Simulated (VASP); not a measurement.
**Gap, carriers and strain in RuSe2 (Pa-3)**

The runs below take RuSe2 at its given cell and follow the band edges through several levels. The start is a cell from a database of measured crystal structures.

Program: VASP 6.6.1. Level of theory: PBEsol, no spin polarisation; plane waves and PAW (Ru_pv, Se), in the first sound run; inputs show where later runs differ. Results are calculated unless marked as measured.

Most raw output is cut from this account.

**1. The structure**

Symmetry: Pa-3, No. 205, cubic system. The conventional cell has a = 5.934 Å, b = 5.934 Å, c = 5.934 Å, α = 90.00°, β = 90.00°, γ = 90.00°. Ru has 6 Se at 2.47 Å nearest. Se has 1 Se at 2.45 Å and 3 Ru at 2.47 Å nearest. Farther neighbours and most contacts between anions are not listed.

**2. Relaxation of the atoms**

The cell is kept as given; the atoms are relaxed first, so that no residual force shifts the band edges.

INCAR reads:

```
SYSTEM = RuSe2
PREC = Accurate
ENCUT = 400
EDIFF = 1E-06
NELM = 100
ISMEAR = 0
SIGMA = 0.02
LREAL = .FALSE.
ALGO = Normal
GGA = PS
NBANDS = 64
LORBIT = 11
LWAVE = .FALSE.
LCHARG = .FALSE.
KPAR = 8
IBRION = 2
NSW = 40
ISIF = 2
EDIFFG = -0.005
```

POSCAR reads:

```
RuSe2
1.0
    5.9336000000      0.0000000000      0.0000000000
    0.0000000000      5.9336000000      0.0000000000
    0.0000000000      0.0000000000      5.9336000000
Ru Se
4 8
Direct
    0.0000000000      0.0000000000      0.0000000000
    0.5000000000      0.0000000000      0.5000000000
    0.5000000000      0.5000000000      0.0000000000
    0.0000000000      0.5000000000      0.5000000000
    0.3806500000      0.3806500000      0.3806500000
    0.1193500000      0.6193500000      0.8806500000
    0.8806500000      0.1193500000      0.6193500000
    0.6193500000      0.8806500000      0.1193500000
    0.6193500000      0.6193500000      0.6193500000
    0.8806500000      0.3806500000      0.1193500000
    0.1193500000      0.8806500000      0.3806500000
    0.3806500000      0.1193500000      0.8806500000
```

KPOINTS reads:

```
Automatic mesh
0
Gamma
6 6 6
0 0 0
```

The projector-augmented-wave data sets are Ru_pv and Se (PBE family, release 64).

On the command line:

```console
> mpirun -np 8 vasp_std
```

It took 1.9 min on 8 MPI ranks of Intel Xeon Platinum 8488C (Sapphire Rapids), shared host; peak memory 3 GiB.

This run has no spin polarisation, although Ru can carry a moment. The gap is read on the k-mesh alone, so it is an upper bound where the band edges lie off the mesh. LASPH is off, so gradient terms of the non-spherical density inside the spheres are left out; for open d or f shells this can shift gaps and moments. The PAW data sets were made with PBE, which is usual practice but a small mismatch for other functionals. The run keeps the 24 symmetry operations of its start, so it cannot find a distortion of lower symmetry.

The steps of the relaxation:

```tsv
step	energy less that of the first step (eV)	largest force (eV/Å)
1	0.0000	0.3096
2	-0.0229	0.0764
3	-0.0245	0.0009
```

The atoms that moved most (Å):

```tsv
atom	dx	dy	dz	length
Se9	0.012	0.012	0.012	0.020
Se6	0.012	0.012	-0.012	0.020
Se7	-0.012	0.012	0.012	0.020
Se8	0.012	-0.012	0.012	0.020
Se10	-0.012	-0.012	0.012	0.020
Se11	0.012	-0.012	-0.012	0.020
Se12	-0.012	0.012	-0.012	0.020
Se5	-0.012	-0.012	-0.012	0.020
```

The relaxed structure:

```xyz
12
Lattice="5.9336 0.0000 0.0000 0.0000 5.9336 0.0000 0.0000 0.0000 5.9336" Properties=species:S:1:pos:R:3 pbc="T T T"
Ru    0.0000    0.0000    0.0000
Ru    2.9668    0.0000    2.9668
Ru    2.9668    2.9668    0.0000
Ru    0.0000    2.9668    2.9668
Se    2.2470    2.2470    2.2470
Se    0.7198    3.6866    5.2138
Se    5.2138    0.7198    3.6866
Se    3.6866    5.2138    0.7198
Se    3.6866    3.6866    3.6866
Se    5.2138    2.2470    0.7198
Se    0.7198    5.2138    2.2470
Se    2.2470    0.7198    5.2138
```

Numbers from this step:

| Quantity | Value |
| --- | --- |
| SCF cycles | 26 |
| electrons | 104 |
| bands | 64 |
| irreducible k-points | 24 |
| symmetry operations | 24 |
| free energy (TOTEN) | -77.2883 eV |
| Fermi energy | 7.265 eV |
| pressure | -1.373 GPa |
| metallic | no |
| valence top at k | 0.3333, 0, 0 |
| conduction bottom at k | 0, 0, 0 |
| least direct gap at k | 0, 0, 0 |
| gap on the k-mesh | 0.1883 eV |
| least direct gap on the k-mesh | 0.5391 eV |

The relaxation ends 2.0 meV an atom lower, with a largest force of 9.5e-4 eV/Å.

**3. Bands on a dense mesh**

A dense even mesh and a path are solved together, since either alone can miss a band edge.

Changes to INCAR since step 2:

```diff
@@ -10,3 +10,3 @@
 GGA = PS
-NBANDS = 64
+NBANDS = 80
 LORBIT = 11
@@ -15,5 +15,2 @@
 KPAR = 8
-IBRION = 2
-NSW = 40
 ISIF = 2
-EDIFFG = -0.005
```

POSCAR reads:

```
RuSe2
1.0
    5.9336000000      0.0000000000      0.0000000000
    0.0000000000      5.9336000000      0.0000000000
    0.0000000000      0.0000000000      5.9336000000
Ru Se
4 8
Direct
    0.0000000000      0.0000000000      0.0000000000
    0.5000000000      0.0000000000      0.5000000000
    0.5000000000      0.5000000000      0.0000000000
    0.0000000000      0.5000000000      0.5000000000
    0.3786884965      0.3786884965      0.3786884965
    0.1213115035      0.6213115035      0.8786884965
    0.8786884965      0.1213115035      0.6213115035
    0.6213115035      0.8786884965      0.1213115035
    0.6213115035      0.6213115035      0.6213115035
    0.8786884965      0.3786884965      0.1213115035
    0.1213115035      0.8786884965      0.3786884965
    0.3786884965      0.1213115035      0.8786884965
```

KPOINTS reads:

```
Automatic mesh
0
Gamma
8 8 8
0 0 0
```

KPOINTS_OPT reads:

```
Line mode
24
Line-mode
Reciprocal
  0.00000000   0.00000000   0.00000000 GAMMA
  0.00000000   0.50000000   0.00000000 X

  0.00000000   0.50000000   0.00000000 X
  0.50000000   0.50000000   0.00000000 M

  0.50000000   0.50000000   0.00000000 M
  0.00000000   0.00000000   0.00000000 GAMMA

  0.00000000   0.00000000   0.00000000 GAMMA
  0.50000000   0.50000000   0.50000000 R

  0.50000000   0.50000000   0.50000000 R
  0.00000000   0.50000000   0.00000000 X

  0.50000000   0.50000000   0.00000000 M
  0.50000000   0.50000000   0.50000000 R
```

On the command line:

```console
> mpirun -np 8 vasp_std
```

Elapsed: 4.5 min, on 8 MPI ranks; peak memory 6 GiB; 33 min of CPU time.

Numbers from this step:

```yaml
scf_cycles: 14
bands: 80
irreducible_k_points: 45
free_energy_toten: -77.2884 eV
pressure: -1.361 GPa
least_gap_on_mesh_and_path: 0.1567 eV
least_direct_gap_on_mesh_and_path: 0.5393 eV
valence_top_at_k: 0, 0.4130, 0
```

The electronic bands at the labelled points (eV, zero at the valence-band top; v1 is the highest filled band, c1 the lowest empty one):

```tsv
point	v4	v3	v2	v1	c1	c2	c3	c4
Γ	-0.39	-0.39	-0.39	-0.38	0.16	1.84	1.84	1.84
0.48 of the way	-0.51	-0.35	-0.24	-0.15	0.80	1.63	1.88	1.99
X	-0.23	-0.23	-0.04	-0.04	1.68	1.68	1.77	1.77
0.52 of the way	-0.19	-0.19	-0.15	-0.15	1.63	1.63	1.80	1.80
M	-0.18	-0.18	-0.18	-0.18	1.92	1.92	1.92	1.92
0.48 of the way	-0.31	-0.27	-0.20	-0.18	1.16	1.63	1.93	1.99
Γ	-0.39	-0.39	-0.39	-0.38	0.16	1.84	1.84	1.84
0.52 of the way	-0.46	-0.24	-0.24	-0.20	1.39	1.81	2.12	2.12
R	-0.75	-0.75	-0.75	-0.75	1.59	1.59	1.59	1.59
0.52 of the way	-0.40	-0.40	-0.11	-0.11	1.66	1.66	2.32	2.32
X	-0.23	-0.23	-0.04	-0.04	1.68	1.68	1.77	1.77
jump to M	-0.18	-0.18	-0.18	-0.18	1.92	1.92	1.92	1.92
0.48 of the way	-0.42	-0.42	-0.42	-0.42	1.90	1.90	1.90	1.90
R	-0.75	-0.75	-0.75	-0.75	1.59	1.59	1.59	1.59
```

Of the projections kept (Ru, Se), the largest for each band there; the rest of the weight can lie on other orbitals:

```tsv
point	v4	v3	v2	v1	c1	c2	c3	c4
Γ	Ru 0.89	Ru 0.89	Ru 0.89	Ru 0.98	Se 1.00	Ru 0.82	Ru 0.82	Ru 0.82
X	Ru 0.79	Ru 0.79	Ru 0.86	Ru 0.86	Ru 0.51	Ru 0.51	Se 0.56	Se 0.56
M	Ru 0.71	Ru 0.71	Ru 0.70	Ru 0.71	Ru 0.53	Ru 0.53	Ru 0.53	Ru 0.53
Γ	Ru 0.89	Ru 0.89	Ru 0.89	Ru 0.98	Se 1.00	Ru 0.82	Ru 0.82	Ru 0.82
R	Ru 0.97	Ru 0.97	Ru 0.97	Ru 0.97	Ru 0.83	Ru 0.83	Ru 0.83	Ru 0.83
X	Ru 0.79	Ru 0.79	Ru 0.86	Ru 0.86	Ru 0.51	Ru 0.51	Se 0.56	Se 0.56
```

The path shows an indirect gap of 0.16 eV (valence top between Γ and X, conduction bottom at Γ). The least direct gap is 0.54 eV.

**4. Effective masses**

Masses follow from the curvature at each edge; two step lengths test the parabola and the numerical noise.

INCAR reads:

```
SYSTEM = RuSe2
PREC = Accurate
ENCUT = 400
EDIFF = 1E-08
NELM = 100
ISMEAR = 0
SIGMA = 0.02
LREAL = .FALSE.
ALGO = Normal
GGA = PS
NBANDS = 64
LORBIT = 11
LWAVE = .FALSE.
LCHARG = .FALSE.
KPAR = 8
```

POSCAR is that of step 3.

KPOINTS reads:

```
Automatic mesh
0
Gamma
6 6 6
0 0 0
```

KPOINTS_OPT reads:

```
points round the band edges
26
Reciprocal
  0.0000000000   0.4130434800   0.0000000000 1
  0.0000000000   0.0000000000   0.0000000000 1
 -0.0075548942   0.4130434800   0.0000000000 1
  0.0075548942   0.4130434800   0.0000000000 1
  0.0000000000   0.4054885858   0.0000000000 1
  0.0000000000   0.4205983742   0.0000000000 1
  0.0000000000   0.4130434800  -0.0075548942 1
  0.0000000000   0.4130434800   0.0075548942 1
 -0.0283308531   0.4130434800   0.0000000000 1
  0.0283308531   0.4130434800   0.0000000000 1
  0.0000000000   0.3847126269   0.0000000000 1
  0.0000000000   0.4413743331   0.0000000000 1
  0.0000000000   0.4130434800  -0.0283308531 1
  0.0000000000   0.4130434800   0.0283308531 1
 -0.0075548942   0.0000000000   0.0000000000 1
  0.0075548942   0.0000000000   0.0000000000 1
  0.0000000000  -0.0075548942   0.0000000000 1
  0.0000000000   0.0075548942   0.0000000000 1
  0.0000000000   0.0000000000  -0.0075548942 1
  0.0000000000   0.0000000000   0.0075548942 1
 -0.0283308531   0.0000000000   0.0000000000 1
  0.0283308531   0.0000000000   0.0000000000 1
  0.0000000000  -0.0283308531   0.0000000000 1
  0.0000000000   0.0283308531   0.0000000000 1
  0.0000000000   0.0000000000  -0.0283308531 1
  0.0000000000   0.0000000000   0.0283308531 1
```

On the command line:

```console
> mpirun -np 8 vasp_std
```

Wall time 1.9 min (8 MPI ranks); peak memory 3.6 GiB; 14 min of CPU time.

Numbers from this step:

```
SCF cycles           : 18
bands                : 64
irreducible k-points : 24
free energy (TOTEN)  : -77.2883 eV
pressure             : -1.364 GPa
```

Central differences; holes have negative curvature. Effective masses along the Cartesian axes:

```tsv
edge	band from the gap	direction	step (Å⁻¹)	mass (electron masses)
VBM	-1	x	0.008	-1.709
VBM	-1	y	0.008	-0.8401
VBM	-1	z	0.008	-0.8623
VBM	-1	x	0.03	-1.696
VBM	-1	y	0.03	-0.8368
VBM	-1	z	0.03	-0.8695
CBM	1	x	0.008	0.2821
CBM	1	y	0.008	0.2821
CBM	1	z	0.008	0.2821
CBM	1	x	0.03	0.2839
CBM	1	y	0.03	0.2839
CBM	1	z	0.03	0.2839
```

The run ends at a pressure of -1.36 GPa, with forces up to 1.0e-3 eV/Å.

**5. Bands with spin-orbit coupling**

This step: PBEsol, spin-orbit coupling, no spin polarisation; plane waves and PAW (Ru_pv, Se) (VASP 6.6.1).

Spin-orbit coupling can split and shift the band edges, more so for heavy elements, so the bands are solved again with spinors.

INCAR reads:

```
SYSTEM = RuSe2
PREC = Accurate
ENCUT = 400
EDIFF = 1E-06
NELM = 100
ISMEAR = 0
SIGMA = 0.02
LREAL = .FALSE.
ALGO = Normal
GGA = PS
LNONCOLLINEAR = .TRUE.
MAGMOM = 0 0 0 0 0 0 0 0 0 0 0 0 0 0 0 0 0 0 0 0 0 0 0 0 0 0 0 0 0 0 0 0 0 0 0 0
NBANDS = 128
GGA_COMPAT = .FALSE.
LASPH = .TRUE.
LSORBIT = .TRUE.
LMAXMIX = 4
LORBIT = 11
LWAVE = .FALSE.
LCHARG = .FALSE.
KPAR = 8
ISIF = 2
```

POSCAR is that of step 4.

KPOINTS is that of step 4.

KPOINTS_OPT reads:

```
Line mode
16
Line-mode
Reciprocal
  0.00000000   0.00000000   0.00000000 GAMMA
  0.00000000   0.50000000   0.00000000 X

  0.00000000   0.50000000   0.00000000 X
  0.50000000   0.50000000   0.00000000 M

  0.50000000   0.50000000   0.00000000 M
  0.00000000   0.00000000   0.00000000 GAMMA

  0.00000000   0.00000000   0.00000000 GAMMA
  0.50000000   0.50000000   0.50000000 R

  0.50000000   0.50000000   0.50000000 R
  0.00000000   0.50000000   0.00000000 X

  0.50000000   0.50000000   0.00000000 M
  0.50000000   0.50000000   0.50000000 R
```

On the command line:

```console
> mpirun -np 8 vasp_ncl
```

Elapsed: 13 min, on 8 MPI ranks; peak memory 9.9 GiB.

LASPH is on here and off in scalar runs of this session, so a comparison with those holds both changes.

Numbers from this step:

| Item | Value |
| --- | --- |
| SCF cycles | 14 |
| bands | 128 |
| free energy (TOTEN) | -78.0111 eV |
| Fermi energy | 7.260 eV |
| pressure | -1.237 GPa |
| least gap on mesh and path | 0.1589 eV |
| least direct gap on mesh and path | 0.4510 eV |
| valence top at k | 0, 0.4, 0 |

The spin moment in the PAW sphere vanishes on all atoms.

On-site spin-orbit energy by atom:

```tsv
atom	on-site spin-orbit energy (eV)
Ru1	-0.265
Ru2	-0.265
Ru3	-0.265
Ru4	-0.265
Se5	-0.040
Se6	-0.040
Se7	-0.040
Se8	-0.040
Se9	-0.040
Se10	-0.040
Se11	-0.040
Se12	-0.040
```

The electronic bands at the labelled points (eV, zero at the valence-band top; v1 is the highest filled band, c1 the lowest empty one):

```tsv
point	v4	v3	v2	v1	c1	c2	c3	c4
Γ	-0.36	-0.36	-0.29	-0.29	0.16	0.16	1.82	1.82
0.47 of the way	-0.24	-0.24	-0.15	-0.15	0.77	0.77	1.64	1.64
X	-0.04	-0.04	-0.04	-0.04	1.67	1.67	1.67	1.67
0.53 of the way	-0.15	-0.15	-0.15	-0.15	1.63	1.63	1.63	1.63
M	-0.16	-0.16	-0.16	-0.16	1.91	1.91	1.91	1.91
0.53 of the way	-0.21	-0.21	-0.14	-0.14	1.06	1.06	1.64	1.64
Γ	-0.36	-0.36	-0.29	-0.29	0.16	0.16	1.82	1.82
0.47 of the way	-0.27	-0.27	-0.15	-0.15	1.31	1.31	1.73	1.73
R	-0.74	-0.74	-0.74	-0.74	1.57	1.57	1.57	1.57
0.53 of the way	-0.10	-0.10	-0.10	-0.10	1.65	1.65	1.65	1.65
X	-0.04	-0.04	-0.04	-0.04	1.67	1.67	1.67	1.67
jump to M	-0.16	-0.16	-0.16	-0.16	1.91	1.91	1.91	1.91
0.47 of the way	-0.40	-0.40	-0.37	-0.37	1.88	1.88	1.89	1.89
R	-0.74	-0.74	-0.74	-0.74	1.57	1.57	1.57	1.57
```

Of the projections kept (Ru, Se), the largest for each band there; the rest of the weight can lie on other orbitals:

```tsv
point	v4	v3	v2	v1	c1	c2	c3	c4
Γ	Ru 0.89	Ru 0.89	Ru 0.93	Ru 0.93	Se 1.00	Se 1.00	Ru 0.82	Ru 0.82
X	Ru 0.86	Ru 0.86	Ru 0.86	Ru 0.86	Ru 0.51	Ru 0.51	Ru 0.51	Ru 0.51
M	Ru 0.71	Ru 0.71	Ru 0.71	Ru 0.71	Ru 0.54	Ru 0.54	Ru 0.54	Ru 0.54
Γ	Ru 0.89	Ru 0.89	Ru 0.93	Ru 0.93	Se 1.00	Se 1.00	Ru 0.82	Ru 0.82
R	Ru 0.97	Ru 0.97	Ru 0.97	Ru 0.97	Ru 0.82	Ru 0.82	Ru 0.82	Ru 0.82
X	Ru 0.86	Ru 0.86	Ru 0.86	Ru 0.86	Ru 0.51	Ru 0.51	Ru 0.51	Ru 0.51
```

**6. Effective masses with spin-orbit coupling**

The masses are taken again with the coupling, at the edges of the step before.

Changes to INCAR since step 5:

```diff
@@ -3,3 +3,3 @@
 ENCUT = 400
-EDIFF = 1E-06
+EDIFF = 1E-08
 NELM = 100
@@ -21,2 +21 @@
 KPAR = 8
-ISIF = 2
```

POSCAR is that of step 5.

KPOINTS is that of step 5.

KPOINTS_OPT reads:

```
points round the band edges
26
Reciprocal
  0.0000000000   0.4000000000   0.0000000000 1
  0.0000000000   0.0000000000   0.0000000000 1
 -0.0075548942   0.4000000000   0.0000000000 1
  0.0075548942   0.4000000000   0.0000000000 1
  0.0000000000   0.3924451058   0.0000000000 1
  0.0000000000   0.4075548942   0.0000000000 1
  0.0000000000   0.4000000000  -0.0075548942 1
  0.0000000000   0.4000000000   0.0075548942 1
 -0.0283308531   0.4000000000   0.0000000000 1
  0.0283308531   0.4000000000   0.0000000000 1
  0.0000000000   0.3716691469   0.0000000000 1
  0.0000000000   0.4283308531   0.0000000000 1
  0.0000000000   0.4000000000  -0.0283308531 1
  0.0000000000   0.4000000000   0.0283308531 1
 -0.0075548942   0.0000000000   0.0000000000 1
  0.0075548942   0.0000000000   0.0000000000 1
  0.0000000000  -0.0075548942   0.0000000000 1
  0.0000000000   0.0075548942   0.0000000000 1
  0.0000000000   0.0000000000  -0.0075548942 1
  0.0000000000   0.0000000000   0.0075548942 1
 -0.0283308531   0.0000000000   0.0000000000 1
  0.0283308531   0.0000000000   0.0000000000 1
  0.0000000000  -0.0283308531   0.0000000000 1
  0.0000000000   0.0283308531   0.0000000000 1
  0.0000000000   0.0000000000  -0.0283308531 1
  0.0000000000   0.0000000000   0.0283308531 1
```

On the command line:

```console
> mpirun -np 8 vasp_ncl
```

Elapsed: 7.6 min, on 8 MPI ranks; peak memory 9.6 GiB.

Numbers from this step:

* SCF cycles: 17
* pressure: -1.227 GPa

The spin moment in the PAW sphere vanishes on all atoms.

On-site spin-orbit energy by atom:

```tsv
atom	on-site spin-orbit energy (eV)
Ru1	-0.265
Ru2	-0.265
Ru3	-0.265
Ru4	-0.265
Se5	-0.040
Se6	-0.040
Se7	-0.040
Se8	-0.040
Se9	-0.040
Se10	-0.040
Se11	-0.040
Se12	-0.040
```

Central differences; holes have negative curvature. Effective masses along the Cartesian axes:

```tsv
edge	band from the gap	direction	step (Å⁻¹)	mass (electron masses)
VBM	-1	x	0.008	-2.03
VBM	-2	x	0.008	-2.03
VBM	-1	y	0.008	-0.8786
VBM	-2	y	0.008	-0.8786
VBM	-1	z	0.008	-0.8906
VBM	-2	z	0.008	-0.8906
VBM	-1	x	0.03	-1.99
VBM	-2	x	0.03	-1.99
VBM	-1	y	0.03	-0.8627
VBM	-2	y	0.03	-0.8627
VBM	-1	z	0.03	-0.8821
VBM	-2	z	0.03	-0.8821
CBM	1	x	0.008	0.2813
CBM	2	x	0.008	0.2813
CBM	1	y	0.008	0.2813
CBM	2	y	0.008	0.2813
CBM	1	z	0.008	0.2813
CBM	2	z	0.008	0.2813
CBM	1	x	0.03	0.2832
CBM	2	x	0.03	0.2832
CBM	1	y	0.03	0.2832
CBM	2	y	0.03	0.2832
CBM	1	z	0.03	0.2832
CBM	2	z	0.03	0.2832
```

**7. Bands on the mesh of the strain series**

This step: PBEsol, no spin polarisation; plane waves and PAW (Ru_pv, Se) (VASP 6.6.1).

The unstrained gap is taken on the mesh of the strained cells, so that mesh errors cancel.

INCAR reads:

```
SYSTEM = RuSe2
PREC = Accurate
ENCUT = 400
EDIFF = 1E-06
NELM = 100
ISMEAR = 0
SIGMA = 0.02
LREAL = .FALSE.
ALGO = Normal
GGA = PS
NBANDS = 80
LORBIT = 11
LWAVE = .FALSE.
LCHARG = .FALSE.
KPAR = 8
ISIF = 2
```

POSCAR is that of step 6.

KPOINTS is that of step 6.

KPOINTS_OPT reads:

```
Line mode
16
Line-mode
Reciprocal
  0.00000000   0.00000000   0.00000000 GAMMA
  0.00000000   0.50000000   0.00000000 X

  0.00000000   0.50000000   0.00000000 X
  0.50000000   0.50000000   0.00000000 M

  0.50000000   0.50000000   0.00000000 M
  0.00000000   0.00000000   0.00000000 GAMMA

  0.00000000   0.00000000   0.00000000 GAMMA
  0.50000000   0.50000000   0.50000000 R

  0.50000000   0.50000000   0.50000000 R
  0.00000000   0.50000000   0.00000000 X

  0.50000000   0.50000000   0.00000000 M
  0.50000000   0.50000000   0.50000000 R
```

On the command line:

```console
> mpirun -np 8 vasp_std
```

Wall time 2.6 min (8 MPI ranks); peak memory 4.2 GiB.

This step gave:

* SCF cycles: 14
* bands: 80
* free energy (TOTEN): -77.2883 eV
* pressure: -1.361 GPa
* least gap on mesh and path: 0.1572 eV
* least direct gap on mesh and path: 0.5392 eV

The electronic bands at the labelled points (eV, zero at the valence-band top; v1 is the highest filled band, c1 the lowest empty one):

```tsv
point	v4	v3	v2	v1	c1	c2	c3	c4
Γ	-0.39	-0.39	-0.39	-0.38	0.16	1.84	1.84	1.84
0.47 of the way	-0.51	-0.35	-0.24	-0.16	0.77	1.64	1.88	1.98
X	-0.23	-0.23	-0.04	-0.04	1.68	1.68	1.77	1.77
0.53 of the way	-0.18	-0.18	-0.16	-0.16	1.63	1.63	1.80	1.80
M	-0.18	-0.18	-0.18	-0.18	1.92	1.92	1.92	1.92
0.53 of the way	-0.33	-0.31	-0.19	-0.19	1.06	1.65	1.94	1.96
Γ	-0.39	-0.39	-0.39	-0.38	0.16	1.84	1.84	1.84
0.47 of the way	-0.43	-0.27	-0.27	-0.18	1.31	1.74	1.99	1.99
R	-0.75	-0.75	-0.75	-0.75	1.59	1.59	1.59	1.59
0.53 of the way	-0.39	-0.39	-0.10	-0.10	1.65	1.65	2.31	2.31
X	-0.23	-0.23	-0.04	-0.04	1.68	1.68	1.77	1.77
jump to M	-0.18	-0.18	-0.18	-0.18	1.92	1.92	1.92	1.92
0.47 of the way	-0.41	-0.41	-0.41	-0.41	1.90	1.90	1.90	1.90
R	-0.75	-0.75	-0.75	-0.75	1.59	1.59	1.59	1.59
```

Of the projections kept (Ru, Se), the largest for each band there; the rest of the weight can lie on other orbitals:

```tsv
point	v4	v3	v2	v1	c1	c2	c3	c4
Γ	Ru 0.89	Ru 0.89	Ru 0.89	Ru 0.98	Se 1.00	Ru 0.82	Ru 0.82	Ru 0.82
X	Ru 0.79	Ru 0.79	Ru 0.86	Ru 0.86	Ru 0.51	Ru 0.51	Se 0.56	Se 0.56
M	Ru 0.71	Ru 0.71	Ru 0.71	Ru 0.71	Ru 0.53	Ru 0.53	Ru 0.53	Ru 0.53
Γ	Ru 0.89	Ru 0.89	Ru 0.89	Ru 0.98	Se 1.00	Ru 0.82	Ru 0.82	Ru 0.82
R	Ru 0.97	Ru 0.97	Ru 0.97	Ru 0.97	Ru 0.83	Ru 0.83	Ru 0.83	Ru 0.83
X	Ru 0.79	Ru 0.79	Ru 0.86	Ru 0.86	Ru 0.51	Ru 0.51	Se 0.56	Se 0.56
```

The value for the least gap on mesh and path stays at 0.157 eV, as in step 3 (changed since: k-mesh 6×6×6 and points per path segment 16).

**8. Strained cell, atoms relaxed, strain hydrostatic -0.5 %**

Strain can move atoms inside the cell where symmetry leaves them free, so a relaxation comes before the gap is read.

Changes to INCAR since step 7:

```diff
@@ -10,3 +10,3 @@
 GGA = PS
-NBANDS = 80
+NBANDS = 64
 LORBIT = 11
@@ -15,2 +15,5 @@
 KPAR = 8
+IBRION = 2
+NSW = 30
 ISIF = 2
+EDIFFG = -0.003
```

Changes to POSCAR since step 7:

```diff
@@ -2,5 +2,5 @@
 1.0
-    5.9336000000      0.0000000000      0.0000000000
-    0.0000000000      5.9336000000      0.0000000000
-    0.0000000000      0.0000000000      5.9336000000
+    5.9039320000      0.0000000000      0.0000000000
+    0.0000000000      5.9039320000      0.0000000000
+    0.0000000000      0.0000000000      5.9039320000
 Ru Se
```

KPOINTS is that of step 7.

On the command line:

```console
> mpirun -np 8 vasp_std
```

It took 49 s on 8 MPI ranks; peak memory 2.9 GiB.

No atom moved by 0.005 Å in the relaxation.

Numbers from this step:

- SCF cycles: 16
- bands: 64
- free energy (TOTEN): -77.2855 eV
- Fermi energy: 7.434 eV
- pressure: 1.054 GPa
- valence top at k: 0.3333, 0, 0
- gap on the k-mesh: 0.1753 eV
- least direct gap on the k-mesh: 0.5348 eV

[end of part 1 of 2]

[Lines on the potential files, build, host, timing and source positions are cut from VASP's logs without a mark.]

[Logs are printed without paths, hosts, clocks, repeated set-up lines and the standing remarks that a program may print on its own settings, such as how far it seeks lower states.]

[Hosts, paths, dates, database ids (printed as entryN), source tags and the programs' standing remarks are cut or masked in the printed files.]

[In band tables of VASP the shares of atoms and orbitals are scaled to a sum of 1 inside the atoms' spheres.]
